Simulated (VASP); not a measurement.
# GaAs (F-43m) in VASP: notebook, part 2 of 2

VASP 6.6.1.

### Step 4. Xc static, LDA (VWN5) (PREC and ADDGRID = Accurate, ADDGRID; last atom moved by 0.05 Å along a1+a2+a3)

File POSCAR.step1:

```
GaAs
1.0
    0.0000000000      2.8548404342      2.8548404342
    2.8548404342      0.0000000000      2.8548404342
    2.8548404342      2.8548404342      0.0000000000
As Ga
1 1
Direct
    0.7500000000      0.7500000000      0.7500000000
    0.0000000000      0.0000000000      0.0000000000
```

File POSCAR.step2:

```
GaAs
1.0
    0.0000000000      2.8268500000      2.8268500000
    2.8268500000      0.0000000000      2.8268500000
    2.8268500000      2.8268500000      0.0000000000
As Ga
1 1
Direct
    0.7500000000      0.7500000000      0.7500000000
    0.0051059500      0.0051059500      0.0051059500
```

File INCAR:

```
SYSTEM = GaAs
PREC = Accurate
ENCUT = 520
EDIFF = 1E-7
ISMEAR = 0
SIGMA = 0.02
LREAL = .False.
LASPH = .True.
GGA_COMPAT = .False.
ALGO = Normal
NELM = 150
ISIF = 2
LWAVE = .False.
LCHARG = .False.
GGA = VW
NBANDS = 16
KPAR = 2
ADDGRID = .True.
```

File KPOINTS:

```
Automatic mesh
0
Gamma
  7 7 7
  0 0 0
```

Potentials or basis: VASP PAW LDA potentials, release 64 (As, Ga_d).

On the command line:

```console
cat potpaw_LDA.64/As/POTCAR potpaw_LDA.64/Ga_d/POTCAR > POTCAR
cp POSCAR.step1 POSCAR
mpirun -np 2 vasp_std > vasp.out
rm WAVECAR CHG
cp POSCAR.step2 POSCAR
mpirun -np 2 vasp_std > vasp.out
```

OUTCAR:

```text
SYSTEM = GaAs
   PREC = Accurate
   ENCUT = 520
   EDIFF = 1E-7
   ISMEAR = 0
   LREAL = .False.
   LASPH = .True.
   NELM = 150
   ISIF = 2
   GGA = VW

 Found     44 irreducible k-points:

 Following reciprocal coordinates:
            Coordinates               Weight
  0.000000  0.000000  0.000000      1.000000
  0.142857  0.000000  0.000000      6.000000
  0.142857  0.142857  0.142857      2.000000
  0.285714  0.000000  0.000000      6.000000
  0.285714  0.285714  0.285714      2.000000
  0.428571  0.000000  0.000000      6.000000
   k-points           NKPTS =     44   k-points in BZ     NKDIM =     44   number of bands    NBANDS=     16
   number of dos      NEDOS =    301   number of ions     NIONS =      2
   total plane-waves  NPLWV =  27000
   dimension x,y,z NGX =    30 NGY =   30 NGZ =   30
   dimension x,y,z NGXF=    60 NGYF=   60 NGZF=   60
   ions per type =               1   1
   NGX,Y,Z   is equivalent  to a cutoff of  12.48, 12.48, 12.48 a.u.
   NGXF,Y,Z  is equivalent  to a cutoff of  24.95, 24.95, 24.95 a.u.
 SYSTEM =  GaAs
   PREC   = accura    normal or accurate (medium, high low for compatibility)
   ISTART =      0    job   : 0-new  1-cont  2-samecut
   ICHARG =      2    charge: 1-file 2-atom 10-const
   ISPIN  =      1    spin polarized calculation?
   LNONCOLLINEAR =      F non collinear calculations
   LSORBIT =      F    spin-orbit coupling
   LASPH  =      T    aspherical Exc in radial PAW
   ENCUT  =  520.0 eV  38.22 Ry    6.18 a.u.   7.43  7.43  7.43*2*pi/ulx,y,z
   NELM   =    150;   NELMIN=  2; NELMDL= -5     # of ELM steps
   EDIFF  = 0.1E-06   stopping-criterion for ELM
   LREAL  =      F    real-space projection
   EDIFFG = 0.1E-05   stopping-criterion for IOM
   NSW    =      0    number of steps for IOM
   IBRION =     -1    ionic relax: 0-MD 1-quasi-New 2-CG
   NFREE  =      0    steps in history (QN), initial steepest desc. (CG)
   ISIF   =      2    stress and relaxation
   ISYM   =      2    0-nonsym 1-usesym 2-fastsym
   POTIM  = 0.5000    time-step for ionic-motion
   TEBEG  =    0.0;   TEEND  =   0.0 temperature during run

   SCALEE = 1.0000    scale energy and forces
   PSTRESS=    0.0 pullay stress
   NELECT =      18.0000    total number of electrons
   NUPDOWN=      -1.0000    fix difference up-down
   EMIN   =  10.00;   EMAX   =-10.00  energy-range for DOS
   EFERMI =   0.00;   METHOD = LEGACY
   ISMEAR =     0;   SIGMA  =   0.02  broadening in eV -4-tet -1-fermi 0-gaus
   EFERMI_NEDOS =   21; number of points for ismear=-14 and -15
   IALGO  =     38    algorithm
   IMIX   =      4    mixing-type and parameters
     AMIX     =   0.40;   BMIX     =  1.00
     AMIX_MAG =   1.60;   BMIX_MAG =  1.00
  volume/ion in A,a.u.               =      22.59       152.44
  Fermi-wavevector in a.u.,A,eV,Ry     =   1.204628  2.276417 19.743799  1.451128
  Thomas-Fermi vector in A             =   2.340347
   LORBIT       =      0    0 simple, 1 ext, 2 COOP (PROOUT), +10 PAW based schemes
   GGA     = VW    functional components
   LHFCALC =     F    Hartree Fock is set to
   AEXX    =    0.0000 exact exchange contribution
   IVDW    =     0    specifies the selected vdW correction
   LEPSILON=     F    determine dielectric tensor
   LRPA    =     F    only Hartree local field effects (RPA)

   CSHIFT  =0.1000    complex shift for real part using Kramers Kronig

   OMEGAMAX=  -1.0    maximum frequency
 non-spin polarized calculation
 Gauss-broadening in eV      SIGMA  =   0.02
  energy-cutoff  :      520.00
  volume of cell :       45.18
 maximum number of plane-waves:      1243
 NGX is ok and might be reduce to    30
   NGX = 15   NGY = 15   NGZ = 15

 number of electron      18.0000000 magnetization

 Free energy of the ion-electron system (eV)
  ---------------------------------------------------
  ext. energy  EPLUGINS =         0.00000000
  ---------------------------------------------------
  free energy    TOTEN  =        -9.51598777 eV

  energy without entropy =       -9.51598775  energy(sigma->0) =       -9.51598776

 E-fermi :   4.0185     XC(G=0):  -9.9044

 val. band max:        3.9612005431   @ k =   0.0000   0.0000   0.0000
 cond. band min:       4.0758647393   @ k =   0.0000   0.0000   0.0000
 fundamental gap:      0.1146641962
 Fermi energy:         4.0185334976

 k-point     1 :       0.0000    0.0000    0.0000
  band No.  band energies     occupation
      1     -11.1638      2.00000
      2     -11.1638      2.00000
      3     -11.1562      2.00000
      4     -11.0829      2.00000
      5     -11.0829      2.00000
      6      -8.9917      2.00000
[... 8 lines left out ...]
     15      13.9714      0.00000
     16      13.9714      0.00000
[... 77 lines left out ...]
 k-point     6 :       0.4286    0.0000    0.0000
  band No.  band energies     occupation
      1     -11.2359      2.00000
      2     -11.1430      2.00000
      3     -11.1382      2.00000
      4     -11.0804      2.00000
      5     -11.0794      2.00000
      6      -7.3627      2.00000
[... 8 lines left out ...]
     15      14.6565      0.00000
     16      14.8086      0.00000

 [... further k-points ...]
[... 5 lines left out ...]
  --------------------------------------------------------------------------------------
  -------------------------------------------------------------------------------------
  Total       -0.5003842     -0.5003842     -0.5003842     -0.1716538     -0.1716538     -0.1716538
  in kB      -17.7449944    -17.7449944    -17.7449944     -6.0873140     -6.0873140     -6.0873140
  external PRESSURE =     -17.7449944 kB  Pullay stress =       0.0000000 kB

 VOLUME and BASIS-vectors are now :
 -----------------------------------------------------------------------------
  energy-cutoff  :      520.00
  volume of cell :       45.18
      direct lattice vectors                 reciprocal lattice vectors
     0.000000000  2.826850000  2.826850000    -0.176875321  0.176875321  0.176875321
     2.826850000  0.000000000  2.826850000     0.176875321 -0.176875321  0.176875321
     2.826850000  2.826850000  0.000000000     0.176875321  0.176875321 -0.176875321

 POSITION                                       TOTAL-FORCE (eV/Angst)
 -----------------------------------------------------------------------------------
      4.24027      4.24027      4.24027         0.240983      0.240983      0.240983
      0.02887      0.02887      0.02887        -0.240983     -0.240983     -0.240983
 -----------------------------------------------------------------------------------
    total drift:                               -0.000017     -0.000017     -0.000017

  FREE ENERGIE OF THE ION-ELECTRON SYSTEM (eV)
  ---------------------------------------------------
  free  energy   TOTEN  =        -9.5159877658 eV

  energy  without entropy=       -9.5159877481  energy(sigma->0) =       -9.51598776
```

OUTCAR.step1:

```text
SYSTEM = GaAs
   PREC = Accurate
   ENCUT = 520
   EDIFF = 1E-7
   ISMEAR = 0
   LREAL = .False.
   LASPH = .True.
[... 232 lines left out ...]
      4.28226      4.28226      4.28226        -0.000000     -0.000000     -0.000000
      0.00000      0.00000      0.00000         0.000000      0.000000      0.000000
 -----------------------------------------------------------------------------------
    total drift:                               -0.000000     -0.000000     -0.000000

  FREE ENERGIE OF THE ION-ELECTRON SYSTEM (eV)
  ---------------------------------------------------
  free  energy   TOTEN  =        -9.5032769092 eV

  energy  without entropy=       -9.5032699030  energy(sigma->0) =       -9.50327341
```

Wall time 27 s (2 MPI ranks of Intel Xeon 6975P-C (Granite Rapids), shared host); peak memory 0.23 GiB.

What came out:

```
Free energy            : -9.5160 eV
Pressure               : -1.8 GPa
Largest force          : 0.417 eV/Å
Band gap on the k mesh : 0.11 eV, direct
```

Forces in eV/Å, atoms in the order of the input:
```
As   0.241  0.241  0.241
Ga  -0.241 -0.241 -0.241
```

Caveat: an odd mesh through Γ misses points on the zone boundary, where band edges often lie.

### Step 5. Xc static, LDA (VWN5) (LASPH = False; last atom moved by 0.05 Å along a1+a2+a3)

POSCAR.step1 is that of step 4.

POSCAR.step2 is that of step 4.

File INCAR:

```
SYSTEM = GaAs
PREC = Normal
ENCUT = 520
EDIFF = 1E-7
ISMEAR = 0
SIGMA = 0.02
LREAL = .False.
LASPH = .False.
GGA_COMPAT = .False.
ALGO = Normal
NELM = 150
ISIF = 2
LWAVE = .False.
LCHARG = .False.
GGA = VW
NBANDS = 16
KPAR = 2
```

KPOINTS is that of step 4.

Potentials or basis: VASP PAW LDA potentials, release 64 (As, Ga_d).

On the command line:

```console
cat potpaw_LDA.64/As/POTCAR potpaw_LDA.64/Ga_d/POTCAR > POTCAR
cp POSCAR.step1 POSCAR
mpirun -np 2 vasp_std > vasp.out
rm WAVECAR CHG
cp POSCAR.step2 POSCAR
mpirun -np 2 vasp_std > vasp.out
```

OUTCAR:

```text
SYSTEM = GaAs
   PREC = Normal
   ENCUT = 520
   EDIFF = 1E-7
   ISMEAR = 0
   LREAL = .False.
   LASPH = .False.
   NELM = 150
   ISIF = 2
   GGA = VW

 Found     44 irreducible k-points:

 Following reciprocal coordinates:
            Coordinates               Weight
  0.000000  0.000000  0.000000      1.000000
  0.142857  0.000000  0.000000      6.000000
  0.142857  0.142857  0.142857      2.000000
  0.285714  0.000000  0.000000      6.000000
  0.285714  0.285714  0.285714      2.000000
  0.428571  0.000000  0.000000      6.000000
   k-points           NKPTS =     44   k-points in BZ     NKDIM =     44   number of bands    NBANDS=     16
   number of dos      NEDOS =    301   number of ions     NIONS =      2
   total plane-waves  NPLWV =  13824
   dimension x,y,z NGX =    24 NGY =   24 NGZ =   24
   dimension x,y,z NGXF=    48 NGYF=   48 NGZF=   48
   ions per type =               1   1
   NGX,Y,Z   is equivalent  to a cutoff of   9.98,  9.98,  9.98 a.u.
   NGXF,Y,Z  is equivalent  to a cutoff of  19.96, 19.96, 19.96 a.u.
 SYSTEM =  GaAs
   PREC   = normal    normal or accurate (medium, high low for compatibility)
   ISTART =      0    job   : 0-new  1-cont  2-samecut
   ICHARG =      2    charge: 1-file 2-atom 10-const
   ISPIN  =      1    spin polarized calculation?
   LNONCOLLINEAR =      F non collinear calculations
   LSORBIT =      F    spin-orbit coupling
   LASPH  =      F    aspherical Exc in radial PAW
[... 63 lines left out ...]

 k-point     1 :       0.0000    0.0000    0.0000
  band No.  band energies     occupation
      1     -11.1638      2.00000
      2     -11.1638      2.00000
      3     -11.1562      2.00000
      4     -11.0829      2.00000
      5     -11.0829      2.00000
      6      -8.9917      2.00000
[... 91 lines left out ...]
      3     -11.1382      2.00000
      4     -11.0804      2.00000
      5     -11.0794      2.00000
      6      -7.3627      2.00000
[... 8 lines left out ...]
     15      14.6565      0.00000
     16      14.8086      0.00000

 [... further k-points ...]

------------------------ aborting loop because EDIFF is reached ----------------------------------------

  FORCE on cell =-STRESS in cart. coord.  units (eV):
  Direction    XX          YY          ZZ          XY          YZ          ZX
  --------------------------------------------------------------------------------------
  -------------------------------------------------------------------------------------
  Total       -0.5009311     -0.5009311     -0.5009311     -0.1716688     -0.1716688     -0.1716688
  in kB      -17.7643878    -17.7643878    -17.7643878     -6.0878457     -6.0878457     -6.0878457
  external PRESSURE =     -17.7643878 kB  Pullay stress =       0.0000000 kB

 VOLUME and BASIS-vectors are now :
 -----------------------------------------------------------------------------
  energy-cutoff  :      520.00
  volume of cell :       45.18
      direct lattice vectors                 reciprocal lattice vectors
     0.000000000  2.826850000  2.826850000    -0.176875321  0.176875321  0.176875321
     2.826850000  0.000000000  2.826850000     0.176875321 -0.176875321  0.176875321
     2.826850000  2.826850000  0.000000000     0.176875321  0.176875321 -0.176875321

 POSITION                                       TOTAL-FORCE (eV/Angst)
 -----------------------------------------------------------------------------------
      4.24027      4.24027      4.24027         0.241021      0.241021      0.241021
      0.02887      0.02887      0.02887        -0.241021     -0.241021     -0.241021
 -----------------------------------------------------------------------------------
    total drift:                               -0.000080     -0.000080     -0.000081

  FREE ENERGIE OF THE ION-ELECTRON SYSTEM (eV)
  ---------------------------------------------------
  free  energy   TOTEN  =        -9.5159865414 eV

  energy  without entropy=       -9.5159865236  energy(sigma->0) =       -9.51598653
```

OUTCAR.step1:

```text
SYSTEM = GaAs
   PREC = Normal
   ENCUT = 520
   EDIFF = 1E-7
   ISMEAR = 0
   LREAL = .False.
[... 232 lines left out ...]
      4.28226      4.28226      4.28226        -0.000000     -0.000000     -0.000000
      0.00000      0.00000      0.00000         0.000000      0.000000      0.000000
 -----------------------------------------------------------------------------------
    total drift:                               -0.000002     -0.000002     -0.000002

  FREE ENERGIE OF THE ION-ELECTRON SYSTEM (eV)
  ---------------------------------------------------
  free  energy   TOTEN  =        -9.5032860264 eV

  energy  without entropy=       -9.5032790196  energy(sigma->0) =       -9.50328252
```

OSZICAR.step1:

```text
N       E                     dE             d eps       ncg     rms          rms(c)
DAV:   1     0.845856853075E+02    0.84586E+02   -0.89739E+03   664   0.152E+03
DAV:   2    -0.267495188870E+01   -0.87261E+02   -0.83305E+02   712   0.324E+02
DAV:   3    -0.961357378429E+01   -0.69386E+01   -0.69119E+01   800   0.682E+01
DAV:   4    -0.972214372232E+01   -0.10857E+00   -0.10855E+00   744   0.933E+00
DAV:   5    -0.972377249351E+01   -0.16288E-02   -0.16287E-02   832   0.103E+00    0.279E+00
DAV:   6    -0.954508900624E+01    0.17868E+00   -0.20834E-01   992   0.717E+00    0.161E+00
DAV:   7    -0.950649416785E+01    0.38595E-01   -0.60507E-02   784   0.164E+00    0.504E-01
DAV:   8    -0.950329247115E+01    0.32017E-02   -0.86220E-03   792   0.986E-01    0.954E-02
DAV:   9    -0.950327419798E+01    0.18273E-04   -0.68259E-04   800   0.335E-01    0.386E-02
DAV:  10    -0.950328094719E+01   -0.67492E-05   -0.37539E-05   960   0.578E-02    0.200E-02
DAV:  11    -0.950328614119E+01   -0.51940E-05   -0.67051E-06   744   0.394E-02    0.222E-03
DAV:  12    -0.950328602374E+01    0.11745E-06   -0.46561E-07   792   0.983E-03    0.171E-03
DAV:  13    -0.950328602636E+01   -0.26166E-08   -0.76743E-08   576   0.213E-03
   1 F= -.95032860E+01 E0= -.95032825E+01  d E =-.700677E-05
```

It took 8.2 s on 2 MPI ranks of Intel Xeon 6975P-C (Granite Rapids), shared host; peak memory 0.13 GiB.

What came out:

```
Free energy            : -9.5160 eV
Pressure               : -1.8 GPa
Largest force          : 0.417 eV/Å
Band gap on the k mesh : 0.11 eV, direct
```

Forces on the atoms (eV/Å):
```
As   0.241  0.241  0.241
Ga  -0.241 -0.241 -0.241
```

Stress tensor (GPa, compression positive):
```
-1.78 -0.61 -0.61
-0.61 -1.78 -0.61
-0.61 -0.61 -1.78
```

Levels at points of the mesh, in eV from the valence-band top:
```csv
k point,band 6,band 7,band 8,band 9,band 10,band 11,band 12,band 13
"(0.00, 0.00, 0.00)",-12.95,-0.26,-0.26,0.00,0.11,3.40,3.57,3.57
```

Caveat: an odd mesh through Γ misses points on the zone boundary, where band edges often lie.

### Step 6. Xc static, LDA (VWN5) (EDIFF = 0.0001; last atom moved by 0.05 Å along a1+a2+a3)

POSCAR.step1 is that of step 5.

POSCAR.step2 is that of step 5.

Changes to INCAR since step 5:

```diff
@@ -3,3 +3,3 @@
 ENCUT = 520
-EDIFF = 1E-7
+EDIFF = 1E-4
 ISMEAR = 0
```

KPOINTS is that of step 5.

Potentials or basis: VASP PAW LDA potentials, release 64 (As, Ga_d).

On the command line:

```console
cat potpaw_LDA.64/As/POTCAR potpaw_LDA.64/Ga_d/POTCAR > POTCAR
cp POSCAR.step1 POSCAR
mpirun -np 2 vasp_std > vasp.out
rm WAVECAR CHG
cp POSCAR.step2 POSCAR
mpirun -np 2 vasp_std > vasp.out
```

OUTCAR:

```text
SYSTEM = GaAs
   PREC = Normal
   ENCUT = 520
   EDIFF = 1E-4
   ISMEAR = 0
   LREAL = .False.
   LASPH = .False.
   NELM = 150
   ISIF = 2
   GGA = VW

 Found     44 irreducible k-points:

 Following reciprocal coordinates:
            Coordinates               Weight
  0.000000  0.000000  0.000000      1.000000
  0.142857  0.000000  0.000000      6.000000
  0.142857  0.142857  0.142857      2.000000
  0.285714  0.000000  0.000000      6.000000
  0.285714  0.285714  0.285714      2.000000
  0.428571  0.000000  0.000000      6.000000
   k-points           NKPTS =     44   k-points in BZ     NKDIM =     44   number of bands    NBANDS=     16
   number of dos      NEDOS =    301   number of ions     NIONS =      2
   total plane-waves  NPLWV =  13824
[... 190 lines left out ...]

 [... further k-points ...]
[... 5 lines left out ...]
  --------------------------------------------------------------------------------------
  -------------------------------------------------------------------------------------
  Total       -0.6291129     -0.6291129     -0.6291129     -0.1734920     -0.1734920     -0.1734920
  in kB      -22.3100679    -22.3100679    -22.3100679     -6.1525016     -6.1525016     -6.1525016
  external PRESSURE =     -22.3100679 kB  Pullay stress =       0.0000000 kB

 VOLUME and BASIS-vectors are now :
 -----------------------------------------------------------------------------
  energy-cutoff  :      520.00
  volume of cell :       45.18
      direct lattice vectors                 reciprocal lattice vectors
     0.000000000  2.826850000  2.826850000    -0.176875321  0.176875321  0.176875321
     2.826850000  0.000000000  2.826850000     0.176875321 -0.176875321  0.176875321
     2.826850000  2.826850000  0.000000000     0.176875321  0.176875321 -0.176875321

 POSITION                                       TOTAL-FORCE (eV/Angst)
 -----------------------------------------------------------------------------------
      4.24027      4.24027      4.24027         0.241182      0.241182      0.241182
      0.02887      0.02887      0.02887        -0.241182     -0.241182     -0.241182
 -----------------------------------------------------------------------------------
    total drift:                               -0.000330     -0.000330     -0.000331

  FREE ENERGIE OF THE ION-ELECTRON SYSTEM (eV)
  ---------------------------------------------------
  free  energy   TOTEN  =        -9.5159756745 eV

  energy  without entropy=       -9.5159756560  energy(sigma->0) =       -9.51597567
```

It took 6.8 s on 2 MPI ranks of Intel Xeon 6975P-C (Granite Rapids), shared host; peak memory 0.13 GiB.

The run converged, but some of its settings lie outside the range that counts as converged, so its numbers aren't taken as properties of the crystal.

Results:

| Property | Result |
| --- | --- |
| Free energy | -9.5160 eV |
| Pressure | -2.2 GPa |
| Largest force | 0.418 eV/Å |
| Band gap on the k mesh | 0.11 eV, direct |

Caveat: an odd mesh through Γ misses points on the zone boundary, where band edges often lie.

### Step 7. Summary

```tsv
cell	ladder axis	ladder value	gap on the mesh (eV)	pressure (GPa)	largest force (eV/Å)
PREC and ADDGRID = Low; last atom moved by 0.05 Å along a1+a2+a3	PREC and ADDGRID	Low	0.11	-1.7	0.41
PREC and ADDGRID = Normal; last atom moved by 0.05 Å along a1+a2+a3	PREC and ADDGRID	Normal	0.11	-1.8	0.42
PREC and ADDGRID = Accurate, ADDGRID; last atom moved by 0.05 Å along a1+a2+a3	PREC and ADDGRID	Accurate, ADDGRID	0.11	-1.8	0.42
LASPH = False; last atom moved by 0.05 Å along a1+a2+a3	LASPH	no	0.11	-1.8	0.42
```

Alike in all rows: task xc static; level LDA (VWN5); potentials or basis VASP PAW LDA potentials, release 64 (As, Ga_d); no spin polarisation; k mesh 7 × 7 × 7; cutoff (eV) 520; smearing gaussian 0.02 eV.

Caveats: an odd mesh through Γ misses points on the zone boundary, where band edges often lie.

Absolute energies hang on the potentials; compare differences alone.
